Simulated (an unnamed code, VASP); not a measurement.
## Sn16O31 (V_O1) in two plane-wave programs

Aim: how closely do two programs agree when they are given the same cell, functional and k mesh? Of the first pair: The structure shown is the start of the unnamed-code relaxation below; VASP solves that cell, so the two are compared at the walk's first step.

Program: the unnamed code. Level of theory: plane waves, with VASP 6.6.1 beside it; r2SCAN. Results are calculated unless marked as measured.

**1. The structure**

The cell holds 47 atoms: 16 Sn and 31 O. Cell: a = 11.473 Å, b = 11.470 Å, c = 6.731 Å, α = 54.1°, β = 54.1°, γ = 71.9°. It derives from SnO2 (SnO2 (Pnnm)). Nearest the centre at fractional (0.493, 0.507, 0.694): Sn13 at 2.05 Å, Sn15 at 2.05 Å, Sn2 at 2.08 Å, O32 at 2.63 Å, O44 at 2.84 Å, O27 at 2.85 Å, O22 at 2.87 Å, O28 at 2.88 Å. The cell carries charge −1.

Coordinates:

```xyz
47
Lattice="0.0000 9.5211 6.4012 9.5179 0.0000 6.4012 4.7590 4.7606 0.0000" Properties=species:S:1:pos:R:3 pbc="T T T"
Sn    2.4140    2.4062    1.5751
Sn    7.1311    7.1798    4.7704
Sn    0.0337    0.0205    0.0308
Sn    4.7390    4.7324    3.1645
Sn    7.1598    2.3370    4.8141
Sn   11.9463    7.1369    7.9917
Sn    4.7965    9.4881    9.6007
Sn    9.4842    4.7847    6.3733
Sn    2.4209    7.1533    4.7758
Sn    7.1410   11.8822    7.9555
Sn    9.5252    4.7538    9.5529
Sn    4.7831    9.4774    6.3989
Sn    7.1298    7.1150    7.9597
Sn   11.8849   11.9422   11.2283
Sn    4.7613    4.7408    6.3554
Sn    9.5068    9.5693    9.6091
O     6.2073    1.5063    3.2063
O     6.1844    6.2111    3.1609
O     3.8220    5.6755    1.5526
O     3.8276    5.7317    4.7883
O     5.6340    3.8307    1.5969
O     5.7096    3.8175    4.8386
O     3.2931    3.2557    3.1908
O    12.8127    8.0755    9.5540
O     1.4983   10.9692    6.4246
O    10.9840    6.1756    6.3764
O     8.5866    5.6553    4.8414
O     8.5895    5.6832    8.0514
O    10.4745    3.8308    4.7632
O    10.4468    3.8735    7.9673
O     8.0833    3.2878    6.3584
O     6.1711    6.2392    6.4153
O     6.1784   11.0017    6.3751
O     3.8358   10.4187    4.7580
O     3.8375   10.4071    8.0347
O     5.6686    8.5510    4.8100
O     5.7246    8.5828    8.0255
O     3.3396    8.0625    6.3662
O     3.3392   12.7975    6.3784
O     1.4367    6.2331    3.2445
O    10.9915   11.0201    9.6217
O     8.5987   10.4767    7.9638
O     8.6380   10.4324   11.2215
O    10.4311    8.5816    7.9557
O    10.4459    8.6042   11.1527
O     8.0521    8.0396    9.6441
O     8.0827   12.8121    9.5577
```

**2. The unnamed code: relaxation, r2SCAN**

The unnamed code runs on its default PAW (the set named soft_2) files.

The two programs are compared at the cell with which this relaxation starts, whose forces are those of its first step.

File input.yaml:

```yaml
crystal:
  lattice:
    - [0.0, 4.76057155, 3.20062009]
    - [4.75896834, 0.0, 3.20062009]
    - [4.75896834, 4.76057155, 0.0]
  atoms:
    - { symbol: Sn, position: [0.25, 0.25, 0.25] }
    - { symbol: Sn, position: [0.75, 0.75, 0.75] }
    - { symbol: Sn, position: [0.0, 0.0, 0.0] }
    - { symbol: Sn, position: [0.5, 0.5, 0.5] }
    - { symbol: O, position: [0.00015972, 0.99984028, 0.30590462] }
    - { symbol: O, position: [0.50015972, 0.49984028, 0.80590462] }
    - { symbol: O, position: [0.44409538, 0.05590462, 0.74984028] }
    - { symbol: O, position: [0.94409538, 0.55590462, 0.24984028] }
    - { symbol: O, position: [0.05590462, 0.44409538, 0.75015972] }
    - { symbol: O, position: [0.55590462, 0.94409538, 0.25015972] }
    - { symbol: O, position: [0.49984028, 0.50015972, 0.19409538] }
    - { symbol: O, position: [0.99984028, 0.00015972, 0.69409538] }
  supercell: [2, 2, 1]
  defects: [{ vacancy: 23 }]
total_charge: -1
basis:
  ecutwfc: 500
  xc_grid: 2
hamiltonian:
  xc: r2scan
kpoints:
  mp_grid: { grid: [1, 1, 1], shift: [0.25, 0.25, 0.25] }
magnetization:
  spin_polarized: true
  initial_magnetization: 1
  spin_locking: { lock_magnetization: hard }
scf:
  occupations: { method: fixed }
  max_iter: 80
output:
  forces: true
  charged_corrections:
    epsilon: [4.54, 4.54, 4.85]
    static_epsilon: [13.38, 13.38, 10.24]
relax:
  f_tol: 0.02
  max_steps: 80
  random_displacement: { amplitude: 0.05, seed: 6651 }
checkpoint:
  write: "../qm1_M1.relax.run"
  compress: false
  write_wavefunctions: true
  write_every: 100000
```

Run with:

```console
dft run input.yaml --threads 4 --pin off --max-ram 6594MiB --backend cpu --events-out ev --progress --plain --runs-dir out
```

Numbers of over 12 decimals in the logs are rounded to 6 here.

Output:

```text
Warning: This run holds its total moment fixed (magnetization.spin_locking.lock_magnetization: hard) and mixes its density by anderson or broyden (scf.mixing.algorithm, typed or taken by auto). Slabs with a fixed moment have converged under broyden above another state at the same moment, at the default mixing steps and at smaller ones, and under scf.lower_state_search: standard, light or off a state that such a mixer [...]
Engine: dft, aarch64-unknown-linux-gnu
Pseudopotentials: kind: paw
Pseudopotential: Sn, paw, valence charge 14, recommended cutoff 500 eV (meta_gga), Sn.paw
Pseudopotential: O, paw, valence charge 6, recommended cutoff 500 eV (meta_gga), O.paw
Functional definition: r2SCAN
  parameter k0 = 0.174
  parameter k1 = 0.065
  parameter a1 = 4.9479
  exchange = r2scan_x(k0 = k0, k1 = k1, a1 = a1)
  correlation = r2scan_c
Crystal: 47 atoms, lattice volume = 580.091 Å³
Basis set: ecut = 500 eV, 14731 PW (Γ), exchange–correlation on 180×180×100 points (8 copies of the dense FFT grid, shifted against one another)
Bands: 253, of which v1, the nominal top of the filled ones, is band 206 counted from 1 (205 counted from 0)
Symmetry: 1 space group operations
k-points: 1
Non-local potential: Sn, projectors of the file, l = 0: 2, l = 1: 2, l = 2: 2, l = 3: 2
Non-local potential: O, projectors of the file, l = 0: 2, l = 1: 2, l = 2: 1
PAW form: soft (Blöchl's): semilocal exchange-correlation on the pseudo side does not see the compensation charge
PAW frozen core: Sn, regenerated for the run's functional (the file was generated under x = pbe(κ = 0.804, μ = 0.219515), c = pbe(β = 0.066725))
PAW frozen core: O, regenerated for the run's functional (the file was generated under x = pbe(κ = 0.804, μ = 0.219515), c = pbe(β = 0.066725))
PAW one-centre angular grid: Sn, 590 points (default); XC on 249 of its mesh's 2787 points in the sphere
PAW one-centre angular grid: O, 302 points (default); XC on 160 Gauss nodes
Initial density: superposition of atomic densities (chi_scale 0.1, normalization cell, long waves kept (reshape's long-wave potential 0.30 eV rms))
Starting moments: Σ|m| = 1 μB on 47 of 47 sites
Initial wavefunctions: pseudopotential atomic-orbital guess
Functional: x = r2scan, c = r2scan; τ floored in thin density (d = 2e-4 eV/Å³)
SCF iter   1: F=—  HF=-114238.442843 eV  |F-HF|=—  |Δ(HF+E_count)|=         —  Δρ=4.32e-2 (↑4.14e-2 ↓4.32e-2)  dr2=3.15e1  dr2_τ=1.12e0  dr2_m=1.93e-2  M=1.000 μB ∫|m|=1.040 μB  β_m=1.20  ethr=3.10e-3  ⟨swp⟩=4.0  Hψ=1683  notcnv=0  defer=90
preconditioner: auto → Resta (q_TF=auto, 2.576 Å⁻¹)  ε∞=3.2  [insulator: Δε(μ)=0.773 eV  Ē_g=20.974 eV  n_scr=168 (ndim 8)  ℏωp=31.3 eV  f_vac=0.000  ε∞_Penn≈3.2]
spin=Collinear: Resta preconditioning applied to the charge; magnetization (m = ρ↑ − ρ↓) channel mixes plain (no charge-response kernel on spin).
SCF iter   2: F=—  HF=-114236.125293 eV  |F-HF|=—  |Δ(HF+E_count)|=    2.32e0  Δρ=2.83e-2 (↑2.83e-2 ↓2.81e-2)  dr2=1.22e1  dr2_τ=9.48e-2  dr2_m=6.24e-4  M=1.000 μB ∫|m|=1.092 μB  β_m=1.20  ethr=3.10e-3  ⟨swp⟩=2.0  Hψ=646  notcnv=0  defer=90  κ⁻¹=1.0e0(r=1)
SCF iter   3: F=—  HF=-114236.057381 eV  |F-HF|=—  |Δ(HF+E_count)|=   6.79e-2  Δρ=1.47e-2 (↑1.45e-2 ↓1.47e-2)  dr2=2.39e0  dr2_τ=3.27e-2  dr2_m=5.21e-4  M=1.000 μB ∫|m|=1.105 μB  β_m=1.20  ethr=2.96e-3  ⟨swp⟩=3.0  Hψ=683  notcnv=0  defer=90  κ⁻¹=1.0e-1(r=2)
SCF iter   4: F=—  HF=-114236.116043 eV  |F-HF|=—  |Δ(HF+E_count)|=   5.87e-2  Δρ=6.53e-3 (↑6.53e-3 ↓6.42e-3)  dr2=4.18e-1  dr2_τ=1.11e-2  dr2_m=1.66e-4  M=1.000 μB ∫|m|=1.108 μB  β_m=1.20  ethr=5.82e-4  ⟨swp⟩=2.5  Hψ=640  notcnv=0  defer=90  κ⁻¹=1.7e-2(r=3)
SCF iter   5: F=—  HF=-114236.134352 eV  |F-HF|=—  |Δ(HF+E_count)|=   1.83e-2  Δρ=1.41e-3 (↑1.41e-3 ↓1.31e-3)  dr2=2.49e-2  dr2_τ=5.03e-4  dr2_m=1.64e-4  M=1.000 μB ∫|m|=1.110 μB  β_m=1.20  ethr=1.02e-4  ⟨swp⟩=2.5  Hψ=791  notcnv=0  defer=91  κ⁻¹=3.5e-4(r=4)
SCF iter   6: F=—  HF=-114236.149200 eV  |F-HF|=—  |Δ(HF+E_count)|=   1.48e-2  Δρ=8.15e-4 (↑6.56e-4 ↓8.15e-4)  dr2=5.65e-3  dr2_τ=1.30e-4  dr2_m=2.03e-4  M=1.000 μB ∫|m|=1.109 μB  β_m=1.20  ethr=6.06e-6  ⟨swp⟩=2.5  Hψ=623  notcnv=0  defer=91  κ⁻¹=2.3e-4(r=5)
SCF iter   7: F=—  HF=-114236.154525 eV  |F-HF|=—  |Δ(HF+E_count)|=   5.33e-3  Δρ=2.82e-4 (↑2.82e-4 ↓2.76e-4)  dr2=9.81e-4  dr2_τ=1.70e-5  dr2_m=1.00e-5  M=1.000 μB ∫|m|=1.108 μB  β_m=1.20  ethr=1.38e-6  ⟨swp⟩=2.0  Hψ=683  notcnv=0  defer=91  κ⁻¹=4.2e-5(r=6)
[...]
k-point 0 ↓: bands = [... 202 lower, 8.1989, 8.6140, 9.7716, 11.8100, 12.7502, 12.8489, 14.2205, 14.2305, ... 43 higher]
--- Relaxed structure (5 steps of the walk, 5 accepted, 0 SCFs on fresh bases) ---
  F+E_penalty+E_count = -114237.20471451 eV   max|allowed force component| = 1.560e-2 eV/Å
  atoms:
    - { symbol: Sn, position: [0.124705, 0.125542, 0.250534] }
    - { symbol: Sn, position: [0.377363, 0.378200, 0.744444] }
    - { symbol: Sn, position: [-0.00127499, -0.000416444, 0.00251564] }
    - { symbol: Sn, position: [0.248990, 0.249831, 0.502454] }
    - { symbol: O, position: [-0.00124575, 0.499541, 0.308011] }
    - { symbol: O, position: [0.251191, 0.251946, 0.804583] }
    - { symbol: O, position: [0.220780, 0.027865, 0.753028] }
    - { symbol: O, position: [0.470641, 0.275153, 0.251550] }
    - { symbol: O, position: [0.027028, 0.221634, 0.753135] }
    - { symbol: O, position: [0.274318, 0.471479, 0.251641] }
    - { symbol: O, position: [0.249836, 0.250697, 0.193937] }
    - { symbol: O, position: [0.498719, -0.000417631, 0.698267] }
    - { symbol: Sn, position: [0.123091, 0.624960, 0.252955] }
    - { symbol: Sn, position: [0.373340, 0.875213, 0.752473] }
    - { symbol: Sn, position: [-0.00127729, 0.499588, 0.00373007] }
    - { symbol: Sn, position: [0.246616, 0.751709, 0.502193] }
    - { symbol: O, position: [-0.00122767, 0.999569, 0.308670] }
    - { symbol: O, position: [0.248389, 0.749932, 0.807939] }
    - { symbol: O, position: [0.221754, 0.529664, 0.751876] }
    - { symbol: O, position: [0.468681, 0.776529, 0.258085] }
    - { symbol: O, position: [0.025535, 0.721630, 0.753968] }
    - { symbol: O, position: [0.276696, 0.972783, 0.251636] }
    - { symbol: O, position: [0.248005, 0.750300, 0.197139] }
    - { symbol: Sn, position: [0.624117, 0.123932, 0.252961] }
    - { symbol: Sn, position: [0.874366, 0.374181, 0.752464] }
    - { symbol: Sn, position: [0.498731, -0.000417686, 0.00374015] }
    - { symbol: Sn, position: [0.750895, 0.247411, 0.502203] }
    - { symbol: O, position: [0.498777, 0.499555, 0.294429] }
    - { symbol: O, position: [0.749183, 0.249128, 0.807946] }
    - { symbol: O, position: [0.720781, 0.026340, 0.753891] }
    - { symbol: O, position: [0.971960, 0.277549, 0.251501] }
    - { symbol: O, position: [0.528847, 0.222604, 0.751972] }
    - { symbol: O, position: [0.775681, 0.469487, 0.258231] }
    - { symbol: O, position: [0.749420, 0.248887, 0.197135] }
    - { symbol: O, position: [0.998720, -0.000373717, 0.696783] }
    - { symbol: Sn, position: [0.620177, 0.621005, 0.258632] }
    - { symbol: Sn, position: [0.872811, 0.873637, 0.754309] }
    - { symbol: Sn, position: [0.498724, 0.499561, -0.018136] }
    - { symbol: Sn, position: [0.748480, 0.749310, 0.503395] }
    - { symbol: O, position: [0.498756, 0.999538, 0.308017] }
    - { symbol: O, position: [0.746433, 0.747181, 0.814003] }
    - { symbol: O, position: [0.723145, 0.527665, 0.746498] }
    - { symbol: O, position: [0.970449, 0.777532, 0.253610] }
    - { symbol: O, position: [0.526830, 0.723981, 0.746614] }
    - { symbol: O, position: [0.776676, 0.971278, 0.253771] }
    - { symbol: O, position: [0.747610, 0.748479, 0.198292] }
    - { symbol: O, position: [0.998685, 0.499616, 0.698260] }
```

Run time: 2.9 min. Hardware: 4 threads of Arm Neoverse V2, shared host.

**3. VASP: single point, r2SCAN, start cell, pair 1**

The same cell, functional and mesh now go to VASP, with its own data sets.

Lines of VASP's logs that name or quote its potential files are left out.

File INCAR:

```
SYSTEM = Sn16O31
PREC = Accurate
ENCUT = 580
EDIFF = 1E-06
NELM = 200
ISMEAR = 0
SIGMA = 0.01
LREAL = Auto
ALGO = Normal
METAGGA = R2SCAN
LASPH = .TRUE.
NELECT = 411
NBANDS = 240
ISPIN = 2
MAGMOM = 0.01 0.01 0.01 0.01 0.01 0.01 0.01 0.01 0.01 0.01 0.01 0.01 0.01 0.01 0.04 0.01 0.02 0 0.01 0.02 0.01 0.02 0.02 0 0.01 0.01 0.01 0.01 0.01 0.01 0.01 0.01 0.01 0.01 0.01 0.01 0.01 0.01 0.01 0.02 0 0.02 0.01 0.02 0.01 0.02 0
LORBIT = 11
LWAVE = .FALSE.
LCHARG = .FALSE.
ISIF = 2
ISYM = 0
NUPDOWN = 1
GGA_COMPAT = .FALSE.
LMIXTAU = .TRUE.
NCORE = 2
```

File POSCAR:

```
Sn16O31
1.0
    0.0000000000      9.5211431054      6.4012401802
    9.5179366826      0.0000000000      6.4012401802
    4.7589683413      4.7605715527      0.0000000000
Sn O
16 31
Direct
    0.1225803972      0.1234795780      0.2602906988
    0.3750482396      0.3701865689      0.7580806211
    0.0017113932      0.0030933008      0.0008867802
    0.2467492352      0.2476062195      0.5005825863
    0.1226322851      0.6294187026      0.2456458119
    0.3714539223      0.8770055597      0.7562547918
    0.9962059878      0.5036173136      0.0006462108
    0.2508508440      0.7447784123      0.5033570423
    0.6215144743      0.1245651705      0.2595755015
    0.8702536572      0.3725500458      0.7554455073
    0.4954332788      0.9969124092      0.0077093377
    0.7462525372      0.2533829740      0.4983144932
    0.6208253662      0.6226313353      0.2529116161
    0.8798366212      0.8742380087      0.7488927708
    0.4952559785      0.4975800691      0.0053314933
    0.7536856735      0.7474514077      0.5027517851
    0.0034609636      0.4974324429      0.3094825178
    0.2481906884      0.2456011255      0.8083151142
    0.2185438209      0.0240062095      0.7551021903
    0.4739417655      0.2740876577      0.2561099257
    0.0299371055      0.2195337712      0.7447980763
    0.2784741648      0.4774093615      0.2449457198
    0.2472107039      0.2512597346      0.1894672732
    0.4972647081      0.9952656315      0.7017994616
    0.9991561390      0.0044885953      0.3058669542
    0.2453570350      0.7507608766      0.8065341556
    0.2240732207      0.5322519388      0.7397978921
    0.4761203773      0.7816649539      0.2415717818
    0.0229732367      0.7211296036      0.7587476599
    0.2769384362      0.9677061601      0.2597760591
    0.2446748248      0.7486311317      0.2012764577
    0.5045593334      0.4976292769      0.3014762757
    0.7511402977      0.2447762467      0.8087209048
    0.7172826687      0.0260154839      0.7539821689
    0.9725215317      0.2826560236      0.2410530566
    0.5269777337      0.2244365024      0.7422618366
    0.7768677050      0.4768779403      0.2491548323
    0.7452259921      0.2493061331      0.2031377268
    0.9948608790      0.0015750960      0.6985140681
    0.5052823324      0.0015694226      0.2987455579
    0.7528616121      0.7502432128      0.8091559616
    0.7205210075      0.5235763511      0.7596851213
    0.9705832109      0.7824294373      0.2502450262
    0.5241071964      0.7187229078      0.7544288203
    0.7742359378      0.9680347294      0.2589180365
    0.7525008595      0.7540951639      0.1837889884
    0.9947715676      0.4983270712      0.7017530375
```

File KPOINTS:

```
Points of the shifted mesh
1
Reciprocal
 0.2500000000  0.2500000000  0.2500000000 1
```

PAW data sets: Sn_d and O (PBE family, release 64).

Run with:

```console
mpirun -np 8 vasp_std
```

Output:

```text
[banner, memory and clock lines left out]
running    8 mpi-ranks, on    1 nodes
[...]
|                                                                             |
|               ----> ADVICE to this user running VASP <----                  |
|                                                                             |
|     You enforced a specific xc type in the INCAR file but a different       |
|     [... a line on the potential file left out ...]
|     I HOPE YOU KNOW WHAT YOU ARE DOING!                                     |
|                                                                             |

 LDA part: xc-table for (None), standard interpolation
 POSCAR, INCAR and KPOINTS ok, starting setup
[...]
entering main loop
       N       E                     dE             d eps       ncg     rms          rms(c)
DAV:   1     0.908204945446E+04    0.90820E+04   -0.17279E+05  1000   0.296E+03
DAV:   2     0.175613788074E+04   -0.73259E+04   -0.70101E+04   960   0.953E+02
DAV:   3    -0.489052640186E+03   -0.22452E+04   -0.21424E+04  1016   0.374E+02
DAV:   4    -0.791141814079E+03   -0.30209E+03   -0.29554E+03  1112   0.146E+02
DAV:   5    -0.806423380048E+03   -0.15282E+02   -0.15088E+02  1152   0.322E+01BRMIX: very serious problems
 the old and the new charge density differ
 old charge density:   410.00000 new  411.00000
    0.439E+01
DAV:   6    -0.709563199533E+03    0.96860E+02   -0.12970E+02  1424   0.686E+01    0.194E+01
DAV:   7    -0.658255324084E+03    0.51308E+02   -0.28172E+01  1360   0.220E+01    0.934E+00
DAV:   8    -0.695813146223E+03   -0.37558E+02   -0.10507E+01  1272   0.157E+01    0.497E+00
DAV:   9    -0.652608522052E+03    0.43205E+02   -0.63286E+00  1192   0.817E+00    0.188E+00
[...]
DAV:  21    -0.657117966828E+03   -0.21896E-04   -0.12742E-05   920   0.124E-02    0.281E-03
DAV:  22    -0.657117967832E+03   -0.10041E-05   -0.13540E-06   656   0.400E-03    0.121E-03
DAV:  23    -0.657117968365E+03   -0.53299E-06   -0.38015E-07   536   0.277E-03
   1 F= -.65711797E+03 E0= -.65711797E+03  d E =-.194032E-14  mag=     1.0000
```

Hardware: 8 MPI ranks of AMD EPYC 9R45 (Zen 5), shared host.

From OUTCAR (step 3):

```text
  Total       28.1642048     28.2852501     33.8960834     -4.1972718      0.1742404      1.4994944
  in kB       77.7879003     78.1222205     93.6190168    -11.5926213      0.4812418      4.1415166
  external PRESSURE =      83.1763792 kB  Pullay stress =       0.0000000 kB

 POSITION                                       TOTAL-FORCE (eV/Angst)
 -----------------------------------------------------------------------------------
      2.41399      2.40624      1.57509        -0.339955     -0.774182      0.119611
      7.13109      7.17979      4.77043         0.183207     -1.194882      1.231593
      0.03366      0.02052      0.03076         0.190628     -0.749194     -1.790024
      4.73896      4.73239      3.16449         0.457143      0.475005      1.187786
      7.15979      2.33701      4.81406         0.050065      0.442807     -0.991753
     11.94628      7.13687      7.99169        -1.516711      0.124029     -0.115485
      4.79647      9.48810      9.60073        -0.456020      0.538701     -0.030030
      9.48421      4.78465      6.37326         0.669057     -0.542710      0.769821
      2.42091      7.15326      4.77583        -1.312905      0.740603      0.048173
      7.14105     11.88216      7.95548        -0.277154      0.584621      0.635991
      9.52524      4.75379      9.55286         0.142030      0.364149      1.650087
      4.78315      9.47744      6.39891        -0.520159      1.215347     -0.146108
      7.12976      7.11497      7.95966         0.796586      0.542410      1.076645
     11.88490     11.94221     11.22825         1.037836     -1.423182     -0.816941
[...]
-----------------------------------------------------------------------------------
    total drift:                               -0.002390      0.003870      0.011352

  FREE ENERGIE OF THE ION-ELECTRON SYSTEM (eV)
  ---------------------------------------------------
  free  energy   TOTEN  =      -657.1179683647 eV

  energy  without entropy=     -657.1179683647  energy(sigma->0) =     -657.11796836

 magnetization (x)
# of ion       s       p       d       tot
------------------------------------------
    1        0.017   0.001   0.000   0.018
    2        0.005   0.018   0.006   0.029
    3        0.026   0.002   0.000   0.028
    4        0.034   0.003   0.000   0.037
    5        0.027   0.001   0.001   0.029
    6        0.029   0.001   0.001   0.031
    7        0.011   0.001   0.001   0.012
    8        0.020   0.002   0.000   0.023
    9        0.025   0.002   0.001   0.027
   10        0.029   0.002   0.001   0.031
   11        0.009   0.001   0.001   0.012
   12        0.021   0.002   0.000   0.024
   13        0.006   0.016   0.006   0.028
[...]
--------------------------------------------------
tot          0.465   0.296   0.025   0.786

[... 2 further parts left out ...]
```

The run ends at a pressure of 8.32 GPa, with forces up to 1.9 eV/Å.

**4. Differences**

Known differences besides the potentials themselves: VASP starts from the moments at which the unnamed code ended; VASP keeps PBE cores, the unnamed code makes them for the functional; fixed occupations in the unnamed code, narrow Gaussian smearing in VASP; the cutoff is 500 eV in the unnamed code and 580 eV in VASP (PREC = Accurate, projectors in real space). Total energies have different zeros and are not compared.

Forces on 8 of the 47 atoms, those with the largest forces and the largest differences (eV/Å; atoms numbered as in POSCAR):

```tsv
atom	unnamed code x, y, z	VASP x, y, z
Sn2	0.131, -1.185, 1.142	0.183, -1.195, 1.232
Sn3	0.188, -0.732, -1.748	0.191, -0.749, -1.790
Sn6	-1.477, 0.128, -0.105	-1.517, 0.124, -0.115
Sn9	-1.294, 0.718, 0.038	-1.313, 0.741, 0.048
Sn11	0.134, 0.378, 1.603	0.142, 0.364, 1.650
Sn13	0.736, 0.497, 1.132	0.797, 0.542, 1.077
Sn14	1.025, -1.379, -0.816	1.038, -1.423, -0.817
Sn15	-0.557, -0.166, 0.899	-0.629, -0.212, 0.918
```

The forces differ by 25 meV/Å r.m.s., which is 4.1 % of the r.m.s. force of 0.619 eV/Å (both taken over all components). Moments aren't recorded for both runs of this pair, so they may hold unlike magnetic states. The cell carries a charge of -1 e against a uniform background, so its pressure also hangs on how the neutralising background is counted, and in a defect's cell a gap may be the spacing between its levels.

(Continued in part 2 of 2.)

[Lines on the potential files, build, host, timing and source positions are cut from VASP's logs without a mark.]

[Logs are printed without paths, hosts, clocks, repeated set-up lines and the standing remarks that a program may print on its own settings, such as how far it seeks lower states.]

[Hosts, paths, dates, database ids (printed as entryN), source tags and the programs' standing remarks are cut or masked in the printed files.]

[VASP runs that did not converge can be left out without a line of their own.]
